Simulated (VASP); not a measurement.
# Si30Sb (a cell with a defect) in VASP: notebook, part 2 of 2

VASP 6.6.1. The steps go on from the part before.

## 3. Single point, PBE

INCAR reads:

```
PREC     = Accurate       # precision mode
ENCUT    = 400            # plane-wave cutoff, eV
EDIFF    = 1E-6           # SCF threshold, eV
ISMEAR   = 0              # smearing method
SIGMA    = 0.01           # smearing width, eV
LREAL    = Auto         
LASPH    = True           # aspherical terms in the spheres
NELM     = 120            # most SCF steps
ALGO     = Normal         # electronic algorithm
ISIF     = 2              # what is computed and relaxed
LWAVE    = False          # write WAVECAR
LCHARG   = True           # write CHGCAR
GGA      = PE             # functional
LELF     = True           # ELF
LVHAR    = True         
NBANDS   = 84             # bands
NELECT   = 124.0        
GGA_COMPAT= False
```

KPOINTS reads:

```
Automatic mesh
0
Gamma
  1 1 1
  0.25 0.25 0.25
```

POSCAR reads:

```
Si30Sb
1.0
   -5.4697269702      5.4697269702      5.4697269702
    5.4697269702     -5.4697269702      5.4697269702
    5.4697269702      5.4697269702     -5.4697269702
Si Sb
30 1
Direct
    0.0044076940      0.0037686586      0.2553050570
    0.0048201383      0.2547525271      0.0059069358
   -0.0021644144      0.4996924788      0.7504228048
   -0.0024523787      0.7486498780      0.5006686960
    0.2523100359      0.0013879310      0.0018413126
    0.2501310180      0.2488860438      0.7466569070
    0.2506927034      0.7459092273      0.2496272377
    0.5018934568     -0.0030858899      0.7522142278
    0.5030287693      0.2425253874      0.5009030864
    0.5037540337      0.5002433914      0.2432121537
    0.4999507211      0.7497000791     -0.0044229732
    0.7510592538     -0.0004993667      0.5007194883
    0.7487003788      0.2504403976      0.2515246011
    0.7511448555      0.5005642163      0.0000647296
    0.7626220314      0.7585962480      0.7592259892
    0.0003926332      0.0002292302      0.5008357690
   -0.0073670884      0.2471874764      0.2490508000
    0.0004014583      0.4999643186      0.0017891025
    0.0043580392      0.7513800199      0.7526320724
    0.2513523610     -0.0005386429      0.2518054658
    0.2514664248      0.2515442110      0.0004296155
    0.2444134912      0.4985340173      0.7536462616
    0.2462472542      0.7574226850      0.5007694087
    0.4999968261     -0.0005822059      0.0004583003
    0.5005814341      0.2482982178      0.7499553122
    0.5008724665      0.7489955627      0.2483475709
    0.7533188916      0.0014631250      0.7531889445
    0.7516914088      0.2490852889      0.5008587234
    0.7519040803      0.4994854763      0.2490741065
    0.7524931496      0.7524910045      0.0017145437
    0.4602423072      0.5016936308      0.5017993188
```

Potentials or basis: VASP PAW PBE potentials, release 64 (Si, Sb).

The run is started by

```bash
> cat potpaw_PBE.64/Si/POTCAR potpaw_PBE.64/Sb/POTCAR > POTCAR
> mpirun -np 1 vasp_std > vasp.out
```

OUTCAR:

```text
PREC = Accurate
   ENCUT = 400
   EDIFF = 1E-6
   ISMEAR = 0
   LREAL = Auto
   LASPH = True
   NELM = 120
   ISIF = 2
   GGA = PE
   NELECT = 124.0

 ion  position               nearest neighbor table
   1  0.004  0.004  0.255-  16 2.35  20 2.36  17 2.36  30 2.39
   2  0.005  0.255  0.006-  18 2.35  21 2.36  17 2.37  27 2.39
   3  0.998  0.500  0.750-  22 2.33  28 2.36  19 2.36  18 2.37
   4  0.998  0.749  0.501-  23 2.33  19 2.36  29 2.36  16 2.37
   5  0.252  0.001  0.002-  24 2.36  19 2.36  21 2.38  20 2.38
   6  0.250  0.249  0.747-  16 2.35  22 2.36  25 2.36  21 2.39
[... 8 lines left out ...]
  15  0.763  0.759  0.759-  19 2.33  30 2.35  27 2.35  31 2.61
  16  0.000  0.000  0.501-   1 2.35   6 2.35  12 2.36   4 2.37
  17  0.993  0.247  0.249-  13 2.33   1 2.36   2 2.37
  18  0.000  0.500  0.002-   7 2.35   2 2.35  14 2.36   3 2.37
  19  0.004  0.751  0.753-  15 2.33   3 2.36   4 2.36   5 2.36
  20  0.251  0.999  0.252-   9 2.35   1 2.36   5 2.38   7 2.39
  21  0.251  0.252  0.000-  10 2.35   2 2.36   5 2.38   6 2.39
  22  0.244  0.499  0.754-   3 2.33   6 2.36  11 2.37
  23  0.246  0.757  0.501-   4 2.33   7 2.36   8 2.36
  24  0.500  0.999  0.000-   8 2.35  11 2.35   5 2.36  13 2.37
  25  0.501  0.248  0.750-   9 2.35   6 2.36  14 2.38   8 2.39
  26  0.501  0.749  0.248-  10 2.35   7 2.36  12 2.38  11 2.39
  27  0.753  0.001  0.753-  15 2.35   8 2.36  12 2.38   2 2.39
  28  0.752  0.249  0.501-   9 2.34   3 2.36  13 2.36  12 2.36
  29  0.752  0.499  0.249-  10 2.34  13 2.36   4 2.36  14 2.36
  30  0.752  0.752  0.002-  15 2.35  11 2.36  14 2.38   1 2.39
  31  0.460  0.502  0.502-  15 2.61  10 2.61   9 2.62

  LATTYP: Found a body centered cubic cell.
 ALAT       =    10.9394539404

  Lattice vectors:

 A1 = (  -5.4697269702,   5.4697269702,   5.4697269702)
 A2 = (   5.4697269702,  -5.4697269702,   5.4697269702)
 A3 = (   5.4697269702,   5.4697269702,  -5.4697269702)

Analysis of symmetry for initial positions (statically):
=====================================================================
 Subroutine PRICEL returns:
 Original cell was already a primitive cell.

[... 181 lines left out ...]
   LHFCALC =     F    Hartree Fock is set to
   AEXX    =    0.0000 exact exchange contribution
   IVDW    =     0    specifies the selected vdW correction
   LEPSILON=     F    determine dielectric tensor
   LRPA    =     F    only Hartree local field effects (RPA)
 non-spin polarized calculation
 Gauss-broadening in eV      SIGMA  =   0.01
  energy-cutoff  :      400.00
  volume of cell :      654.57
 maximum number of plane-waves:     11872
 NGX is ok and might be reduce to    64
   NGX = 31   NGY = 31   NGZ = 31

 number of electron     123.9999994 magnetization

 Free energy of the ion-electron system (eV)
  ---------------------------------------------------
  ext. energy  EPLUGINS =         0.00000000
  ---------------------------------------------------
  free energy    TOTEN  =      -167.18648113 eV

  energy without entropy =     -167.18648113  energy(sigma->0) =     -167.18648113

 E-fermi :   5.7842     XC(G=0):  -9.2278

 val. band max:        5.7046695243   @ k =   0.2500   0.2500   0.2500
 cond. band min:       6.0004483461   @ k =   0.2500   0.2500   0.2500
 fundamental gap:      0.2957788219
 Fermi energy:         5.7841643156

 k-point     1 :       0.2500    0.2500    0.2500
  band No.  band energies     occupation
      1      -5.5758      2.00000
      2      -5.5336      2.00000
      3      -5.5300      2.00000
      4      -5.3360      2.00000
      5      -3.9354      2.00000
      6      -3.6809      2.00000
[... 66 lines left out ...]
     73       7.1858      0.00000
     74       7.3695      0.00000
 [bands above 74 left out]

------------------------ aborting loop because EDIFF is reached ----------------------------------------

  FORCE on cell =-STRESS in cart. coord.  units (eV):
  Direction    XX          YY          ZZ          XY          YZ          ZX
  --------------------------------------------------------------------------------------
  -------------------------------------------------------------------------------------
  Total       -7.0917381     -6.9093999     -6.4112061     -2.9588636      3.0867000     -2.9892895
  in kB      -17.3582658    -16.9119613    -15.6925451     -7.2423347      7.5552366     -7.3168075
  external PRESSURE =     -16.6542574 kB  Pullay stress =       0.0000000 kB

 VOLUME and BASIS-vectors are now :
 -----------------------------------------------------------------------------
  energy-cutoff  :      400.00
  volume of cell :      654.57
      direct lattice vectors                 reciprocal lattice vectors
    -5.469726970  5.469726970  5.469726970     0.000000000  0.091412241  0.091412241
     5.469726970 -5.469726970  5.469726970     0.091412241  0.000000000  0.091412241
     5.469726970  5.469726970 -5.469726970     0.091412241  0.091412241  0.000000000

 POSITION                                       TOTAL-FORCE (eV/Angst)
 -----------------------------------------------------------------------------------
      1.39295      1.39994     -1.35173         0.007199      0.006113      0.011926
      1.39937     -1.33475      1.38748         0.003252      0.009690      0.006555
      1.37990      6.82931      4.08646        -0.005254      0.001026      0.008288
      1.37712      4.09992      6.81270        -0.000109      0.004353      0.009842
     -1.36240      1.38255      1.37759         0.005483     -0.006806     -0.013509
      4.07720      4.09082     -1.35452         0.001147     -0.004923      0.005774
[... 23 lines left out ...]
      0.00937      0.00939      8.22247        -0.008908      0.005796     -0.002790
      2.97143      2.51798      2.51682         0.004690     -0.021218     -0.019321
 -----------------------------------------------------------------------------------
    total drift:                                0.001239     -0.000863     -0.001918

  FREE ENERGIE OF THE ION-ELECTRON SYSTEM (eV)
  ---------------------------------------------------
  free  energy   TOTEN  =      -167.1864811348 eV

  energy  without entropy=     -167.1864811348  energy(sigma->0) =     -167.18648113
```

Run time: 1.7 min. Hardware: 1 thread of Intel Xeon 8481C, shared host; peak memory 0.54 GiB.

Results:

```yaml
Free_energy: -167.1865 eV
Largest_force: 0.041 eV/Å
```

Forces in eV/Å, atoms in the order of the input:
```
Si   0.007  0.006  0.012
Si   0.003  0.010  0.007
Si  -0.005  0.001  0.008
Si   0.000  0.004  0.010
Si   0.005 -0.007 -0.014
Si   0.001 -0.005  0.006
Si   0.004 -0.001  0.000
Si  -0.005 -0.003  0.000
Si  -0.023  0.022 -0.016
Si  -0.024 -0.024  0.024
Si   0.003  0.009  0.004
Si   0.009  0.000 -0.006
Si   0.006  0.002  0.003
Si   0.002  0.000 -0.010
Si   0.024  0.016  0.018
Si   0.014 -0.008 -0.005
Si  -0.027 -0.021 -0.013
Si   0.005 -0.013 -0.004
Si   0.001 -0.006 -0.002
Si  -0.008  0.008 -0.001
Si  -0.013  0.004  0.006
Si   0.021  0.022 -0.009
Si   0.006 -0.008  0.014
Si   0.002 -0.011 -0.012
Si  -0.002  0.006 -0.001
Si  -0.004 -0.006  0.004
Si   0.002  0.004  0.002
Si  -0.008  0.005 -0.001
Si   0.006  0.007  0.000
Si  -0.009  0.006 -0.003
Sb   0.005 -0.021 -0.019
```

Levels at points of the mesh, in eV from the Fermi level:
```tsv
k point	band 58	band 59	band 60	band 61	band 62	band 63	band 64	band 65	band 66	band 67
(0.25, 0.25, 0.25)	-1.07	-1.03	-0.98	-0.98	-0.08	0.22	0.22	1.24	1.24	1.25
```

Caveat: the k points lie up to 0.81 Å⁻¹ apart, too coarse for converged energies, forces and pressures; the cell carries a net charge on a neutralising background, which shifts energy and pressure; the cell is charged against a uniform background, so pressure and absolute levels hang on convention; spin-orbit coupling is left out, which moves the levels of the heavy elements.

## 4. Single point, PBE, collinear spin

INCAR reads:

```
SYSTEM = Si30Sb
PREC = Accurate
ENCUT = 400
EDIFF = 1E-6
ISMEAR = -1
SIGMA = 0.01
LREAL = Auto
LASPH = .TRUE.
NELM = 200
ALGO = Normal
ISIF = 2
LWAVE = .FALSE.
LCHARG = .FALSE.
ISPIN = 2
MAGMOM = 0.02 0.01 0 0.01 0 0.01 0.01 0.02 0.01 0 0.01 0 0.01 0 0.01 0.01 0.1 0 0.01 0 0.01 -0.04 0.1 0.01 0.02 0.01 0 0.01 0 0.02 0.01
LORBIT = 11
NUPDOWN = 1.0
GGA = PE
NBANDS = 88
GGA_COMPAT = .FALSE.
```

KPOINTS reads:

```
Automatic mesh
0
G
  1 1 1
  0 0 0
```

POSCAR reads:

```
Si30Sb
1.0
   -5.4697269702      5.4697269702      5.4697269702
    5.4697269702     -5.4697269702      5.4697269702
    5.4697269702      5.4697269702     -5.4697269702
Si Sb
30 1
Direct
    0.0008779905      0.0003128631      0.2517301946
    0.0040707919      0.2541065434      0.0069582773
   -0.0010817755      0.5008305445      0.7521612214
    0.0026848572      0.7508854190      0.5017498028
    0.2514455900      0.0016308073      0.0015204240
    0.2493937239      0.2517438856      0.7461934504
    0.2508903276      0.7479303795      0.2536113676
    0.5015594849      0.0015375442      0.7523407405
    0.5003381187      0.2430796158      0.5002612349
    0.5030145802      0.5009261716      0.2409677325
    0.4984765080      0.7499877251     -0.0047136994
    0.7508373393      0.0002600085      0.5009595369
    0.7526548039      0.2508037212      0.2517457864
    0.7510406135      0.5009367836      0.0006178905
    0.7582686829      0.7588459864      0.7582272811
    0.0003916533     -0.0000110430      0.5002537589
    0.0015409312      0.2500087194      0.2550954993
    0.0011967792      0.5009217845      0.0035611115
    0.0018243306      0.7512772031      0.7512313191
    0.2496764586     -0.0026162898      0.2505589051
    0.2502023042      0.2511198239     -0.0020384332
    0.2447576381      0.5008028523      0.7484463867
    0.2525294744      0.7522405448      0.5057882851
    0.5011877588      0.0017230911      0.0011203467
    0.5008190170      0.2506572197      0.7513680823
    0.5000360235      0.7507762557      0.2478095806
    0.7533856049      0.0045830861      0.7543116281
    0.7513651823      0.2504749196      0.5007893220
    0.7542724110      0.5008598287      0.2510362787
    0.7510367817      0.7511715560      0.0016270156
    0.4551413635      0.5009883386      0.4971476403
```

The run is started by

```bash
> cat potpaw_PBE.64/Si/POTCAR potpaw_PBE.64/Sb/POTCAR > POTCAR
> mpirun -np 1 vasp_gam > vasp.out
```

It took 5.4 min on 1 thread of Intel Xeon 8481C, shared host; peak memory 0.73 GiB.

Results (log left out):

* Free energy: -160.1871 eV
* Pressure: 0.5 GPa
* Largest force: 0.846 eV/Å
* Net moment: 1.00 μB per cell
* Site moments: Si +0.02, +0.00, -0.00, +0.01, +0.09, -0.04, -0.01 (each value once); Sb +0.01 μB
* Valence electrons inside the program's atomic spheres: Si 1.68, 1.67, 1.69, 1.64, 1.63 (each value once); Sb 2.47

Forces on the atoms (eV/Å):
```
Si  -0.174  0.363  0.229
Si  -0.061  0.098  0.209
Si  -0.163 -0.116  0.165
Si  -0.110 -0.008 -0.164
Si  -0.214  0.051 -0.035
Si  -0.170 -0.122  0.196
Si  -0.215  0.099  0.061
Si  -0.225  0.364  0.173
Si  -0.267  0.086 -0.381
Si  -0.323 -0.314  0.324
Si  -0.197 -0.122  0.168
Si   0.032  0.051  0.213
Si   0.166 -0.014  0.111
Si   0.035  0.111 -0.034
Si   0.375  0.087  0.270
Si   0.167 -0.048 -0.126
Si   0.108 -0.083  0.015
Si   0.100 -0.002 -0.100
Si  -0.057  0.033  0.009
Si   0.242 -0.013  0.062
Si   0.263  0.024 -0.101
Si  -0.057  0.194  0.057
Si  -0.013 -0.083 -0.116
Si   0.123 -0.049 -0.161
Si   0.118 -0.221  0.035
Si   0.098  0.026 -0.260
Si  -0.062 -0.012 -0.239
Si  -0.008  0.037  0.056
Si  -0.022  0.162  0.019
Si  -0.031 -0.221 -0.116
Sb   0.543 -0.357 -0.541
```

Stress tensor (GPa, compression positive):
```
 0.55 -0.52  0.02
-0.52  0.39  0.51
 0.02  0.51  0.56
```

Caveat: the k points lie up to 0.81 Å⁻¹ apart, too coarse for converged energies, forces and pressures; spin-orbit coupling is left out, which moves the levels of the heavy elements; the total moment is fixed, so each spin has its own Fermi level and the state may be an excited one.
